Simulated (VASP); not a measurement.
# SnSeS (P3m1) in VASP: a series of runs, part 2 of 2

VASP 6.6.1.

### 4 Single point, PBEsol (strain -0.080 along x and y, +0.000 along z)

INCAR reads:

```
SYSTEM = SnSeS
ALGO = Normal
EDIFF = 1E-6
ENCUT = 500
GGA = PS
GGA_COMPAT = .FALSE.
ISIF = 2
ISMEAR = 0
LASPH = .TRUE.
LCHARG = .FALSE.
LREAL = .FALSE.
LWAVE = .FALSE.
NBANDS = 20
NELM = 120
PREC = Accurate
SIGMA = 0.05
```

KPOINTS reads:

```
k-points
0
G
  9 9 4
  0 0 0
```

POSCAR reads:

```
SnSeS
1.0
    3.4593864932      0.0000000000      0.0000000000
   -1.7296932466      2.9959165846      0.0000000000
    0.0000000000      0.0000000000      6.3640250100
Sn Se S
1 1 1
Direct
    0.3333333333      0.6666666667      0.0076460600
    0.0000000000      0.0000000000      0.7577104000
    0.6666666667      0.3333333333      0.2346445400
```

Potentials or basis: VASP PAW PBE potentials, release 64 (Sn_d, Se, S).

Run with:

```console
$ cat potpaw_PBE.64/Sn_d/POTCAR potpaw_PBE.64/Se/POTCAR potpaw_PBE.64/S/POTCAR > POTCAR
$ mpirun -np 1 vasp_std > vasp.out
```

OUTCAR:

```text
SYSTEM = SnSeS
   EDIFF = 1E-6
   ENCUT = 500
   GGA = PS
   ISIF = 2
   ISMEAR = 0
   LASPH = .TRUE.
   LREAL = .FALSE.
   NELM = 120
   PREC = Accurate

 ion  position               nearest neighbor table
   1  0.333  0.667  0.008-   3 2.46   3 2.46   3 2.46   2 2.55   2 2.55   2 2.55
   2  0.000  0.000  0.758-   1 2.55   1 2.55   1 2.55
   3  0.667  0.333  0.235-   1 2.46   1 2.46   1 2.46

  LATTYP: Found a hexagonal cell.
 ALAT       =     3.4593864932
 C/A-ratio  =     1.8396397808

  Lattice vectors:

 A1 = (   3.4593864932,   0.0000000000,   0.0000000000)
 A2 = (  -1.7296932466,   2.9959165846,   0.0000000000)
 A3 = (   0.0000000000,   0.0000000000,   6.3640250100)

Analysis of symmetry for initial positions (statically):
=====================================================================
 Subroutine PRICEL returns:
 Original cell was already a primitive cell.

 Routine SETGRP: Setting up the symmetry group for a
 hexagonal supercell.

 Subroutine GETGRP returns: Found  6 space group operations
 (whereof  6 operations were pure point group operations)
 out of a pool of 24 trial point group operations.

The static configuration has the point symmetry C_3v.

Analysis of symmetry for dynamics (positions and initial velocities):
=====================================================================
 Subroutine PRICEL returns:
 Original cell was already a primitive cell.

 Routine SETGRP: Setting up the symmetry group for a
 hexagonal supercell.

 Subroutine GETGRP returns: Found  6 space group operations
 (whereof  6 operations were pure point group operations)
 out of a pool of 24 trial point group operations.

The dynamic configuration has the point symmetry C_3v.

 Subroutine INISYM returns: Found  6 space group operations
 (whereof  6 operations are pure point group operations),
 and found     1 'primitive' translations

----------------------------------------------------------------------------------------

                                     Primitive cell

  volume of cell :      65.9570

  direct lattice vectors                    reciprocal lattice vectors
     3.459386493  0.000000000  0.000000000     0.289068597  0.166893832  0.000000000
    -1.729693247  2.995916585  0.000000000     0.000000000  0.333787665  0.000000000
     0.000000000  0.000000000  6.364025010     0.000000000  0.000000000  0.157133261

  length of vectors
     3.459386493  3.459386493  6.364025010     0.333787665  0.333787665  0.157133261

  position of ions in fractional coordinates (direct lattice)
     0.333333333  0.666666667  0.007646060
     0.000000000  0.000000000  0.757710400
     0.666666667  0.333333333  0.234644540

  ion indices of the primitive-cell ions
   primitive index   ion index
                 1           1
                 2           2
                 3           3

----------------------------------------------------------------------------------------

 KPOINTS: k-points

Automatic generation of k-mesh.
 Grid dimensions read from file:
 generate k-points for:    9    9    4

 Generating k-lattice:

  Cartesian coordinates                     Fractional coordinates (reciprocal lattice)
     0.032118733  0.018543759  0.000000000     0.111111111 -0.000000000  0.000000000
     0.000000000  0.037087518  0.000000000     0.000000000  0.111111111  0.000000000
     0.000000000  0.000000000  0.039283315     0.000000000  0.000000000  0.250000000

  Length of vectors
     0.037087518  0.037087518  0.039283315

  Shift w.r.t. Gamma in fractional coordinates (k-lattice)
     0.000000000  0.000000000  0.000000000

 Subroutine IBZKPT returns following result:
 ===========================================

 Found     43 irreducible k-points:

 Following reciprocal coordinates:
            Coordinates               Weight
  0.000000  0.000000  0.000000      1.000000
  0.111111 -0.000000  0.000000      6.000000
  0.222222 -0.000000  0.000000      6.000000
  0.333333  0.000000  0.000000      6.000000
  0.444444 -0.000000  0.000000      6.000000
  0.111111  0.111111  0.000000      6.000000
[... 16 lines left out ...]
  0.222222  0.111111  0.250000     12.000000
 -0.111111  0.333333  0.250000     12.000000
 [... further k-points ...]
   k-points           NKPTS =     43   k-points in BZ     NKDIM =     43   number of bands    NBANDS=     20
   number of dos      NEDOS =    301   number of ions     NIONS =      3
   total plane-waves  NPLWV =  37632
   dimension x,y,z NGX =    28 NGY =   28 NGZ =   48
   dimension x,y,z NGXF=    56 NGYF=   56 NGZF=   96
   ions per type =               1   1   1
   NGX,Y,Z   is equivalent  to a cutoff of  13.46, 13.46, 12.54 a.u.
   NGXF,Y,Z  is equivalent  to a cutoff of  26.91, 26.91, 25.08 a.u.
 SYSTEM =  SnSeS
   PREC   = accura    normal or accurate (medium, high low for compatibility)
   ISTART =      0    job   : 0-new  1-cont  2-samecut
   ICHARG =      2    charge: 1-file 2-atom 10-const
   ISPIN  =      1    spin polarized calculation?
   LNONCOLLINEAR =      F non collinear calculations
   LSORBIT =      F    spin-orbit coupling
   LASPH  =      T    aspherical Exc in radial PAW
   ENCUT  =  500.0 eV  36.75 Ry    6.06 a.u.   6.31  6.31 11.60*2*pi/ulx,y,z
   NELM   =    120;   NELMIN=  2; NELMDL= -5     # of ELM steps
   EDIFF  = 0.1E-05   stopping-criterion for ELM
   LREAL  =      F    real-space projection
   EDIFFG = 0.1E-04   stopping-criterion for IOM
   NSW    =      0    number of steps for IOM
   IBRION =     -1    ionic relax: 0-MD 1-quasi-New 2-CG
   NFREE  =      0    steps in history (QN), initial steepest desc. (CG)
   ISIF   =      2    stress and relaxation
   ISYM   =      2    0-nonsym 1-usesym 2-fastsym
   POTIM  = 0.5000    time-step for ionic-motion
   TEBEG  =    0.0;   TEEND  =   0.0 temperature during run
   PSTRESS=    0.0 pullay stress
   NELECT =      26.0000    total number of electrons
   NUPDOWN=      -1.0000    fix difference up-down
   EMIN   =  10.00;   EMAX   =-10.00  energy-range for DOS
   EFERMI =   0.00;   METHOD = LEGACY
   ISMEAR =     0;   SIGMA  =   0.05  broadening in eV -4-tet -1-fermi 0-gaus
   EFERMI_NEDOS =   21; number of points for ismear=-14 and -15
   IALGO  =     38    algorithm
   IMIX   =      4    mixing-type and parameters
     AMIX     =   0.40;   BMIX     =  1.00
     AMIX_MAG =   1.60;   BMIX_MAG =  1.00
  volume/ion in A,a.u.               =      21.99       148.37
  Fermi-wavevector in a.u.,A,eV,Ry     =   1.200362  2.268356 19.604225  1.440870
  Thomas-Fermi vector in A             =   2.336200
   LORBIT       =      0    0 simple, 1 ext, 2 COOP (PROOUT), +10 PAW based schemes
   GGA     = PS    functional components
   LHFCALC =     F    Hartree Fock is set to
   AEXX    =    0.0000 exact exchange contribution
   IVDW    =     0    specifies the selected vdW correction
   LEPSILON=     F    determine dielectric tensor
   LRPA    =     F    only Hartree local field effects (RPA)
 non-spin polarized calculation
 Gauss-broadening in eV      SIGMA  =   0.05
  energy-cutoff  :      500.00
  volume of cell :       65.96
 maximum number of plane-waves:      1692
 NGX is ok and might be reduce to    28
   NGX = 13   NGY = 13   NGZ = 23

 number of electron      25.9999997 magnetization

 Free energy of the ion-electron system (eV)
  ---------------------------------------------------
  ext. energy  EPLUGINS =         0.00000000
  ---------------------------------------------------
  free energy    TOTEN  =       -13.02057160 eV

  energy without entropy =      -13.02057160  energy(sigma->0) =      -13.02057160

 E-fermi :   6.1848     XC(G=0): -10.0597

 val. band max:        5.9376011897   @ k =   0.0000   0.0000   0.5000
 cond. band min:       6.6175046659   @ k =   0.4444  -0.0000   0.5000
 fundamental gap:      0.6799034763
 Fermi energy:         6.1847564364

 k-point     1 :       0.0000    0.0000    0.0000
  band No.  band energies     occupation
      1     -15.7789      2.00000
      2     -15.7789      2.00000
      3     -15.6946      2.00000
      4     -15.6495      2.00000
      5     -15.6495      2.00000
      6      -9.6859      2.00000
[... 12 lines left out ...]
     19      14.9789      0.00000
[... 513 lines left out ...]
      4     -15.6522      2.00000
      5     -15.6196      2.00000
      6      -8.4911      2.00000
[... 12 lines left out ...]
     19      13.7511      0.00000
     20      14.8992      0.00000

 [... further k-points ...]

------------------------ aborting loop because EDIFF is reached ----------------------------------------

  FORCE on cell =-STRESS in cart. coord.  units (eV):
  Direction    XX          YY          ZZ          XY          YZ          ZX
  --------------------------------------------------------------------------------------
  -------------------------------------------------------------------------------------
  Total        7.7048937      7.7048937      4.6075115      0.0000000      0.0000000      0.0000000
  in kB      187.1615165    187.1615165    111.9222239      0.0000000      0.0000000      0.0000000
  external PRESSURE =     162.0817523 kB  Pullay stress =       0.0000000 kB

 VOLUME and BASIS-vectors are now :
 -----------------------------------------------------------------------------
  energy-cutoff  :      500.00
  volume of cell :       65.96
      direct lattice vectors                 reciprocal lattice vectors
     3.459386493  0.000000000  0.000000000     0.289068597  0.166893832  0.000000000
    -1.729693247  2.995916585  0.000000000     0.000000000  0.333787665  0.000000000
     0.000000000  0.000000000  6.364025010     0.000000000  0.000000000  0.157133261

 POSITION                                       TOTAL-FORCE (eV/Angst)
 -----------------------------------------------------------------------------------
     -0.00000      1.99728      0.04866         0.000000     -0.000000      0.090438
      0.00000      0.00000      4.82209        -0.000000      0.000000     -1.554162
      1.72969      0.99864      1.49328        -0.000000      0.000000      1.463724
 -----------------------------------------------------------------------------------
    total drift:                               -0.000000      0.000000      0.000515

  FREE ENERGIE OF THE ION-ELECTRON SYSTEM (eV)
  ---------------------------------------------------
  free  energy   TOTEN  =       -13.0205716020 eV

  energy  without entropy=      -13.0205716020  energy(sigma->0) =      -13.02057160
```

OSZICAR:

```text
N       E                     dE             d eps       ncg     rms          rms(c)
DAV:   1     0.216720480679E+03    0.21672E+03   -0.12470E+04  1768   0.157E+03
DAV:   2     0.118068529536E+02   -0.20491E+03   -0.19690E+03  1816   0.413E+02
DAV:   3    -0.126084931867E+02   -0.24415E+02   -0.24055E+02  2156   0.119E+02
DAV:   4    -0.134137368482E+02   -0.80524E+00   -0.80404E+00  2096   0.228E+01
DAV:   5    -0.134309606164E+02   -0.17224E-01   -0.17223E-01  2248   0.360E+00    0.901E+00
DAV:   6    -0.130789788345E+02    0.35198E+00   -0.54849E-01  2668   0.920E+00    0.586E+00
DAV:   7    -0.130246894622E+02    0.54289E-01   -0.29736E-01  2288   0.431E+00    0.107E+00
DAV:   8    -0.130206224138E+02    0.40670E-02   -0.34751E-02  2336   0.197E+00    0.608E-01
DAV:   9    -0.130205830112E+02    0.39403E-04   -0.28391E-03  2004   0.359E-01    0.167E-01
DAV:  10    -0.130205495449E+02    0.33466E-04   -0.31554E-04  2376   0.146E-01    0.736E-02
DAV:  11    -0.130205719404E+02   -0.22395E-04   -0.79735E-05  1964   0.512E-02    0.167E-02
DAV:  12    -0.130205716020E+02    0.33838E-06   -0.29665E-06  2124   0.122E-02
   1 F= -.13020572E+02 E0= -.13020572E+02  d E =-.439693E-14
```

stdout:

```text
POSCAR found type information on POSCAR SnSeS
 POSCAR found :  3 types and       3 ions
 scaLAPACK will be used
 -----------------------------------------------------------------------------
|                                                                             |
|                                                                             |
|     You enforced a specific xc type in the INCAR file but a different       |
|     I HOPE YOU KNOW WHAT YOU ARE DOING!                                     |
|                                                                             |
 -----------------------------------------------------------------------------

 LDA part: xc-table for (Slater+PW92), standard interpolation
 POSCAR, INCAR and KPOINTS ok, starting setup
 FFT: planning ... GRIDC
 FFT: planning ... GRID_SOFT
 FFT: planning ... GRID
 WAVECAR not read
 entering main loop
```

It took 54 s on 1 thread of Intel Xeon 8481C, shared host; peak memory 0.22 GiB.

Results:

| Item | Value |
| --- | --- |
| Free energy | -13.0206 eV |
| Pressure | 16.2 GPa |
| Largest force | 1.554 eV/Å |
| Band gap on the k mesh | 0.68 eV (least direct gap 1.55 eV) |

Forces on the atoms (eV/Å):
```
Sn   0.000  0.000  0.090
Se   0.000  0.000 -1.554
S    0.000  0.000  1.464
```

Levels at points of the mesh, in eV from the valence-band top:
```tsv
k point	band 11	band 12	band 13	band 14	band 15	band 16
(0.00, 0.00, 0.00)	-1.27	-0.04	-0.04	2.00	3.47	5.10
(0.00, 0.00, 0.50)	-1.28	0.00	0.00	3.03	3.80	4.97
```

Caveat: the cell differs from its parent crystal (strain -0.080 along x and y, +0.000 along z); the stress differs along the axes, from 11 to 19 GPa; semilocal functionals underestimate gaps, and a narrow one can read as zero; the PAW data sets were made with another functional, which shifts forces and pressure a little; spin-orbit coupling is left out, which moves the levels of the heavy elements; this functional lacks dispersion, which binds layers or chains, so the pressure and a relaxed spacing across them are unreliable.

### 5 Overview

```csv
cell,gap on the mesh (eV),pressure (GPa),largest force (eV/Å)
"a = 3.760, b = 3.760, c = 6.873 Å, angles 90.0, 90.0, 120.0°, 3 atoms",0.43,-4.6,1.09
"a = 4.061, b = 4.061, c = 6.364 Å, angles 90.0, 90.0, 120.0°, 3 atoms",0.33,-7.7,0.70
"a = 3.459, b = 3.459, c = 6.364 Å, angles 90.0, 90.0, 120.0°, 3 atoms",0.68,16.2,1.55
```

Alike in all rows: task single point; level PBEsol; potentials or basis VASP PAW PBE potentials, release 64 (Sn_d, Se, S); no spin polarisation; k mesh 9 × 9 × 4; cutoff (eV) 500; smearing gaussian 0.05 eV.

Caveats: semilocal functionals underestimate gaps, and a narrow one can read as zero; the PAW data sets were made with another functional, which shifts forces and pressure a little; spin-orbit coupling is left out, which moves the levels of the heavy elements; this functional lacks dispersion, which binds layers or chains, so the pressure and a relaxed spacing across them are unreliable; the cell stands under tension (at least some runs); the stress differs along the axes, from 11 to 19 GPa (at least some runs).

Absolute energies hang on the potentials; compare differences alone.
